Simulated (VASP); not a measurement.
Ta4Au3, 7 atoms in the cell. The cell holds a slab with vacuum, 7 atoms: a = 2.914 Å, b = 2.914 Å, c = 27.296 Å, α = 90.00°, β = 90.00°, γ = 90.00°. 

| Property | Result |
| --- | --- |
| Program | VASP 6.6.1 |
| Task | relaxation of the atoms |
| Functional | PBE |
| Potentials or basis | VASP PAW PBE potentials, release 64 (Ta, Au) |
| Cutoff | 600 eV |
| k mesh | 7 × 7 × 1 |
| Occupations | fermi-dirac, width 0.05 eV |
| Spin | no spin polarisation |
| Dipole correction | yes |
| Atoms held fixed (from 0) | [0, 4, 1] |
| Further INCAR settings | ALGO = Normal; EDIFF = 1e-07; IBRION = 2; EDIFFG = -0.01; NSW = 40 |

Potentials or basis: VASP PAW PBE potentials, release 64 (Ta, Au).

The run is started by

```bash
$ cat potpaw_PBE.64/Ta/POTCAR potpaw_PBE.64/Au/POTCAR > POTCAR
$ mpirun -np 1 vasp_std > vasp.out
```

Hardware: 1 thread of Intel(R) Xeon(R) 6975P-C (Granite Rapids), with other jobs on the host.

Q: How long does it take, and how much memory?

A: Run time: 10 min on 1 thread of Intel(R) Xeon(R) 6975P-C (Granite Rapids), with other jobs on the host, peak memory 0.41 GiB. Counts: scf iterations 157, k points 10, ion steps 14.
